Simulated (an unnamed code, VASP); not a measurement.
# Cross-check of Al2O3 (Corundum) between VASP and the unnamed code, part 3 of 3

One calculation is typed for both programs; each brings its own data sets. How far apart do they land? The cell is taken from a series of runs on this material, whose earlier steps may have relaxed, scaled, displaced or heated it; both programs get it as it stands.

VASP 6.6.1 and the unnamed code.

So far: Set-up; VASP: zone-centre phonons, LDA.

## 3. The unnamed code: zone-centre phonons, LDA

Level of this step: the unnamed code beside VASP: Kohn-Sham DFT, plane waves, LDA (unnamed code).

The unnamed code runs on its PAW soft_1 files.

The same cell, functional (in two slightly different forms) and mesh now go to the unnamed code, which takes its cutoff from its data sets.

input.yaml

```yaml
crystal:
  lattice:
    - [2.3757013894, 1.3716118367, 4.3195390984]
    - [-2.3757013894, 1.3716118367, 4.3195390984]
    - [0.0, -2.7432236734, 4.3195390983]
  atoms:
    - { symbol: Al, position: [0.3520044729, 0.3520044729, 0.3520044729] }
    - { symbol: Al, position: [0.1479955271, 0.1479955271, 0.1479955271] }
    - { symbol: Al, position: [0.6479955271, 0.6479955271, 0.6479955271] }
    - { symbol: Al, position: [0.8520044729, 0.8520044729, 0.8520044729] }
    - { symbol: O, position: [0.5556669151, 0.9443330849, 0.25] }
    - { symbol: O, position: [0.25, 0.5556669151, 0.9443330849] }
    - { symbol: O, position: [0.9443330849, 0.25, 0.5556669151] }
    - { symbol: O, position: [0.4443330849, 0.0556669151, 0.75] }
    - { symbol: O, position: [0.75, 0.4443330849, 0.0556669151] }
    - { symbol: O, position: [0.0556669151, 0.75, 0.4443330849] }
kpoints:
  mp_grid: { grid: [6, 6, 6] }
hamiltonian:
  xc: lda
  pseudopotentials: { kind: paw, paw: { folder: soft_1 }, xc_functional: pbe }
scf:
  occupations: { method: fixed }
output:
  eigenvalues: true
phonons:
  method: dfpt
  dielectric: true
  rigid_motions: translations
```

The run is started by

```sh
> dft run input.yaml --threads 4 --pin off --max-ram 15360MiB --backend cpu --events-out ev --progress --plain --runs-dir out
```

Numbers of over 12 decimals in the logs are rounded to 6 here.

Log:

```text
Engine: dft, aarch64-unknown-linux-gnu
Pseudopotentials: kind: paw
Pseudopotential: Al, paw, valence charge 3, recommended cutoff 420 eV (normal), soft_1/Al.paw
Pseudopotential: O, paw, valence charge 6, recommended cutoff 420 eV (normal), soft_1/O.paw
Functional definition: SPW92
  exchange = slater_x
  correlation = pw_c
Crystal: 10 atoms, lattice volume = 84.452 Å³
Basis set: ecut = 420 eV, 1629 PW (Γ), exchange–correlation on 72×72×72 points (8 copies of the dense FFT grid, shifted against one another)
Bands: 34, of which v1, the nominal top of the filled ones, is band 24 counted from 1 (23 counted from 0)
Symmetry: 12 space group operations
k-points: 112 of 216 (irreducible under 1 space group operation, time reversal used)
Non-local potential: Al, projectors of the file, l = 0: 2, l = 1: 2, l = 2: 1
Non-local potential: O, projectors of the file, l = 0: 2, l = 1: 2, l = 2: 1
PAW form: soft (Blöchl's): semilocal exchange-correlation on the pseudo side does not see the compensation charge
PAW frozen core: Al, regenerated for the run's functional, and the local potential with it (the file was generated under x = pbe(κ = 0.804, μ = 0.219515), c = pbe(β = 0.066725))
PAW frozen core: O, regenerated for the run's functional, and the local potential with it (the file was generated under x = pbe(κ = 0.804, μ = 0.219515), c = pbe(β = 0.066725))
PAW one-centre angular grid: Al, 110 points (default); XC on 64 Gauss nodes
PAW one-centre angular grid: O, 110 points (default); XC on 64 Gauss nodes
Initial density: superposition of atomic densities (chi_scale 0.1, normalization cell, long waves kept (reshape's long-wave potential 0.00 eV rms))
Initial wavefunctions: pseudopotential atomic-orbital guess
Functional: x = slater, c = lda
SCF iter   1: F=—  HF=-5403.482233 eV  |F-HF|=—  |Δ(HF+E_count)|=         —  Δρ=1.21e-1  dr2=1.14e1  ethr=3.10e-3  ⟨swp⟩=5.1  Hψ=14596  notcnv=0  defer=744
preconditioner: auto → Resta (q_TF=auto, 2.483 Å⁻¹)  ε∞=3.3  [insulator: Δε(μ)=7.325 eV  Ē_g=18.388 eV  n_scr=20 (ndim 8)  ℏωp=28.0 eV  f_vac=0.000  ε∞_Penn≈3.3]
SCF iter   2: F=—  HF=-5400.144597 eV  |F-HF|=—  |Δ(HF+E_count)|=    3.34e0  Δρ=4.11e-2  dr2=6.89e-1  ethr=3.10e-3  ⟨swp⟩=2.7  Hψ=8172  notcnv=0  defer=798
SCF iter   3: F=—  HF=-5399.939137 eV  |F-HF|=—  |Δ(HF+E_count)|=   2.05e-1  Δρ=2.01e-2  dr2=1.95e-1  ethr=1.44e-3  ⟨swp⟩=1.8  Hψ=3506  notcnv=0  defer=835
SCF iter   4: F=—  HF=-5399.876853 eV  |F-HF|=—  |Δ(HF+E_count)|=   6.23e-2  Δρ=1.29e-3  dr2=7.07e-4  ethr=4.07e-4  ⟨swp⟩=2.9  Hψ=5149  notcnv=0  defer=887
SCF iter   5: F=—  HF=-5399.876946 eV  |F-HF|=—  |Δ(HF+E_count)|=   9.30e-5  Δρ=1.28e-4  dr2=1.93e-5  ethr=1.47e-6  ⟨swp⟩=2.3  Hψ=5725  notcnv=0  defer=893
SCF iter   6: F=—  HF=-5399.876947 eV  |F-HF|=—  |Δ(HF+E_count)|=   1.02e-6  Δρ=3.35e-5  dr2=9.63e-7  ethr=4.03e-8  ⟨swp⟩=2.6  Hψ=6116  notcnv=0  defer=748
SCF iter   7: F=—  HF=-5399.876947 eV  |F-HF|=—  |Δ(HF+E_count)|=   3.16e-7  Δρ=4.14e-6  dr2=1.07e-8  ethr=2.01e-9  ⟨swp⟩=2.0  Hψ=6500  notcnv=0  defer=570
SCF iter   8: F=—  HF=-5399.876947 eV  |F-HF|=—  |Δ(HF+E_count)|=   1.44e-9  Δρ=5.76e-7  dr2=1.41e-10  ethr=2.23e-11  ⟨swp⟩=2.0  Hψ=5877  notcnv=0  defer=570
SCF iter   9: F=-5399.876947 eV  HF=-5399.876947 eV  |F-HF|=1.82e-12  |Δ(HF+E_count)|=  1.18e-11  Δρ=6.20e-8  dr2=2.22e-12  ethr=1.00e-12  ⟨swp⟩=14.8  Hψ=25748  notcnv=0
SCF 1 converged in 9 iterations: F = -5399.876947 eV  dr2 = 2.22e-12
  greatest PAW one-centre occupation: 0.852 electrons in one spin orbital (limit 2), on the O atom at site 9 (counted from 0), in its partial waves of l = 0
NSCF: frozen V_eff on 6 k-points
DFPT response loops at Γ: preconditioner auto → none (the input reference at scf.mixing.eps_inf says where Resta's filter doesn't serve); β = 0.50; Broyden in place of MSR1
SCF converged after 9 iterations
Free energy (F): -5399.876947 eV
Harris-Foulkes:  -5399.876947 eV  (|F-HF|=1.82e-12)
Internal energy: -5399.876947 eV  (E = F + TS)
E sigma→0 (E₀):  -5399.876947 eV
Fermi energy:    7.428496 eV
--- Per-component energies (eV) ---
  E_band       = 53.617336
  E_kinetic    = 1135.140294
  E_local      = -1956.979199  (includes V_loc(G=0)·N_el)
  E_nonlocal   = 366.342819
  E_hartree    = 736.465775
  E_xc         = -583.691284
  E_vxc        = -676.420225  (∫ρ·V_xc dr)
  E_paw        = -2695.941392  (= ΣΔE_a)
  E_vpaw       = -287.402698  (= ΣTr[D̂ρ^β])
  E_aug_tail   = 0.004842  (compensation charges beyond the density's cutoff)
  E_ewald      = -2402.023196
  E_core_change = 0.804395  (= ΣΔE_core)
  E_smearing   = -0.000000  (= −TS)
  E_closure    = -0.000000  (closes the sum)
  Σ components = -5399.876947   (vs F -5399.876947, Δ=0.00e0)
--- Band table (eV; the first three rows and the last of 112) ---
  k-point 0: bands = [... 20 lower, 6.9276, 7.3978, 7.3978, 7.4285, 13.6853, 16.4449, 18.0630, 18.8743, ... 6 higher]
  k-point 1: bands = [... 20 lower, 6.7319, 7.0852, 7.3570, 7.3798, 14.3030, 16.9469, 17.6532, 18.4303, ... 6 higher]
  k-point 2: bands = [... 20 lower, 6.5698, 6.8788, 7.2043, 7.2438, 15.5859, 17.1434, 17.4226, 17.8745, ... 6 higher]
  k-point 111: bands = [... 20 lower, 7.0542, 7.0542, 7.0542, 7.0542, 16.0534, 16.0534, 18.3508, 18.3508, ... 6 higher]
--- Phonons (Γ-DFPT): 5 representative perturbations + reference, on 112 of 216 k-points (Σ response iterations 15) ---
  k mesh reduced under 1 symmetry operation, with k and −k counted as one. Each operation leaves every solved perturbation unchanged. A smaller set is not considered because the run solves the response to a homogeneous field
  ASR residual: 2.506e-5 → 0.000e0 eV/Å²; symmetrization residual: 2.371e-5 eV/Å²
  ASR residual per site (eV/Å²): 2.07e-5 2.07e-5 2.07e-5 2.07e-5 2.51e-5 2.23e-5 2.23e-5 2.51e-5 2.23e-5 2.23e-5
  Γ frequencies (cm⁻¹): 0.00 0.00 0.00 302.02 368.38 368.38 379.37 379.37 389.66 411.08 424.09 424.09 429.84 429.84 438.07 438.07 517.99 559.39 559.39 565.65 565.65 569.53 593.15 617.43 617.43 628.76 679.22 732.80 732.80 734.85
  ε∞ (high-frequency dielectric tensor):
        3.262174     0.000000    -0.000000
        0.000000     3.262174     0.000000
       -0.000000     0.000000     3.223120
  ε⁰ (static dielectric tensor: ions relaxed, cell fixed):
        9.631050     0.000000    -0.000000
        0.000000     9.631050    -0.000000
       -0.000000    -0.000000    11.648645
  ε⁰ − ε∞ (ionic part):
        6.368875     0.000000    -0.000000
        0.000000     6.368875    -0.000000
       -0.000000    -0.000000     8.425525
  softest optical mode at Γ: 302.02 cm⁻¹; the repairs (sum rule, projections) moved no ω² at Γ by more than (3.60 cm⁻¹)²
  Born effective charges Z* (e; rows j = field, columns β = displacement):
    site 0:
         2.97161   -0.02819   -0.00000
         0.02819    2.97161    0.00000
         0.00000    0.00000    2.94005
    site 1:
         2.97161    0.02819    0.00000
        -0.02819    2.97161    0.00000
        -0.00000    0.00000    2.94005
    site 2:
         2.97161   -0.02819   -0.00000
         0.02819    2.97161    0.00000
         0.00000    0.00000    2.94005
    site 3:
         2.97161    0.02819    0.00000
        -0.02819    2.97161    0.00000
        -0.00000    0.00000    2.94005
    site 4:
        -2.08171    0.00000   -0.00000
        -0.00000   -1.88043    0.26472
        -0.00000    0.35719   -1.96003
    site 5:
[...]
site 6:
[...]
site 7:
[...]
site 8:
[...]
site 9:
[...]
Z* charge neutrality: 5.657e-6 e pre-enforcement
  k-mesh period / interband length: 28.5 Å / 1.24 Å = 22.96 at k = (0.0000, 0.0000, 0.0000), direct gap 6.257 eV — 14 or more, which is no proof of convergence
  optical modes at Γ without the LO–TO term, one row a degenerate level:
      ω (cm⁻¹)  modes    IR ((D/Å)²/amu)
[...]
optical modes at Γ + LO–TO along q̂ = [1.0000, 0.0000, 0.0000]:
      ω (cm⁻¹)  modes    IR ((D/Å)²/amu)
[...]
optical modes at Γ + LO–TO along q̂ = [0.0000, 1.0000, 0.0000]:
      ω (cm⁻¹)  modes    IR ((D/Å)²/amu)
[...]
optical modes at Γ + LO–TO along q̂ = [0.0000, 0.0000, 1.0000]:
      ω (cm⁻¹)  modes    IR ((D/Å)²/amu)
[...]
565.65      2             0.0000
        593.15      1             0.0000
        617.43      2             7.0001
        628.76      1             0.0000
        679.22      1             0.0000
        732.80      2             0.0000
        734.85      1             0.0000
        857.13      1            61.9825
```

Run time: 85 s. Hardware: 4 threads of Arm Neoverse V1, shared host; peak memory 1.4 GiB.

In the SCF lines HF is the Harris–Foulkes energy and dr2 the Hartree energy of the density residual, in eV; the loop may stop once dr2 is under the threshold and the program's other checks hold. Hψ counts applications of the Hamiltonian.

## 4. Side by side

Known differences besides the potentials themselves: the two LDA forms differ slightly; fixed occupations in the unnamed code, narrow Gaussian smearing in VASP; the cutoff is 420 eV in the unnamed code and 600 eV in VASP; VASP's log shows a relativistic correction to its local exchange, the unnamed code's none. Total energies have different zeros and are not compared.

Both answers:

```
                                     quantity  unnamed  VASP  difference
                                        ε∞ xx    3.26   3.25     +0.50 %
                                        ε∞ yy    3.26   3.25     +0.50 %
                                        ε∞ zz    3.22   3.21     +0.52 %
Born charge of Al1 (mean of the diagonal) (e)    2.96   2.94       +0.02
 Born charge of O5 (mean of the diagonal) (e)   -1.97  -1.96       -0.01
```

Zone-centre modes by rising frequency (cm⁻¹; imaginary ones negative):

```csv
program,modes
unnamed code,"0.0, 0.0, 0.0, 302.0, 368.4, 368.4, 379.4, 379.4, 389.7, 411.1, 424.1, 424.1, 429.8, 429.8, 438.1, 438.1, 518.0, 559.4, 559.4, 565.6, 565.6, 569.5, 593.1, 617.4, 617.4, 628.8, 679.2, 732.8, 732.8, 734.9"
VASP,"-0.1, -0.1, 0.0, 306.7, 370.3, 370.3, 382.7, 382.7, 392.7, 414.5, 429.1, 429.1, 433.9, 433.9, 441.4, 441.4, 520.5, 566.9, 566.9, 568.8, 568.8, 577.9, 595.0, 623.8, 623.8, 634.6, 682.4, 739.9, 740.4, 740.4"
```

The two lists differ in the order or number of single and degenerate modes, so they aren't paired one by one; the r.m.s. figure in the results sets the two lists side by side in order.

## 5. What came out

```yaml
r_m_s_difference_of_the_optical_zone_centre_modes_each_program_s_sorted_by_frequency_zone_centre_phonons_lda: 4.9 cm⁻¹
difference_in_eps_infinity_zz_zone_centre_phonons_lda: +0.5 %
```

In words: The r.m.s. difference of the optical zone-centre modes, each program's sorted by frequency is 4.9 cm⁻¹ (zone-centre phonons, LDA). Among the rows given in per cent, the largest difference of the zone-centre phonons, LDA pair is in ε∞ zz, +0.5 %. How closely two codes agree says nothing of how well the functional describes the real material.

[Lines on the potential files, build, host, timing and source positions are cut from VASP's logs without a mark.]

[Logs are printed without paths, hosts, clocks, repeated set-up lines and the standing remarks that a program may print on its own settings, such as how far it seeks lower states.]

[Hosts, paths, dates, database ids (printed as entryN), source tags and the programs' standing remarks are cut or masked in the printed files.]

[VASP runs that did not converge can be left out without a line of their own.]
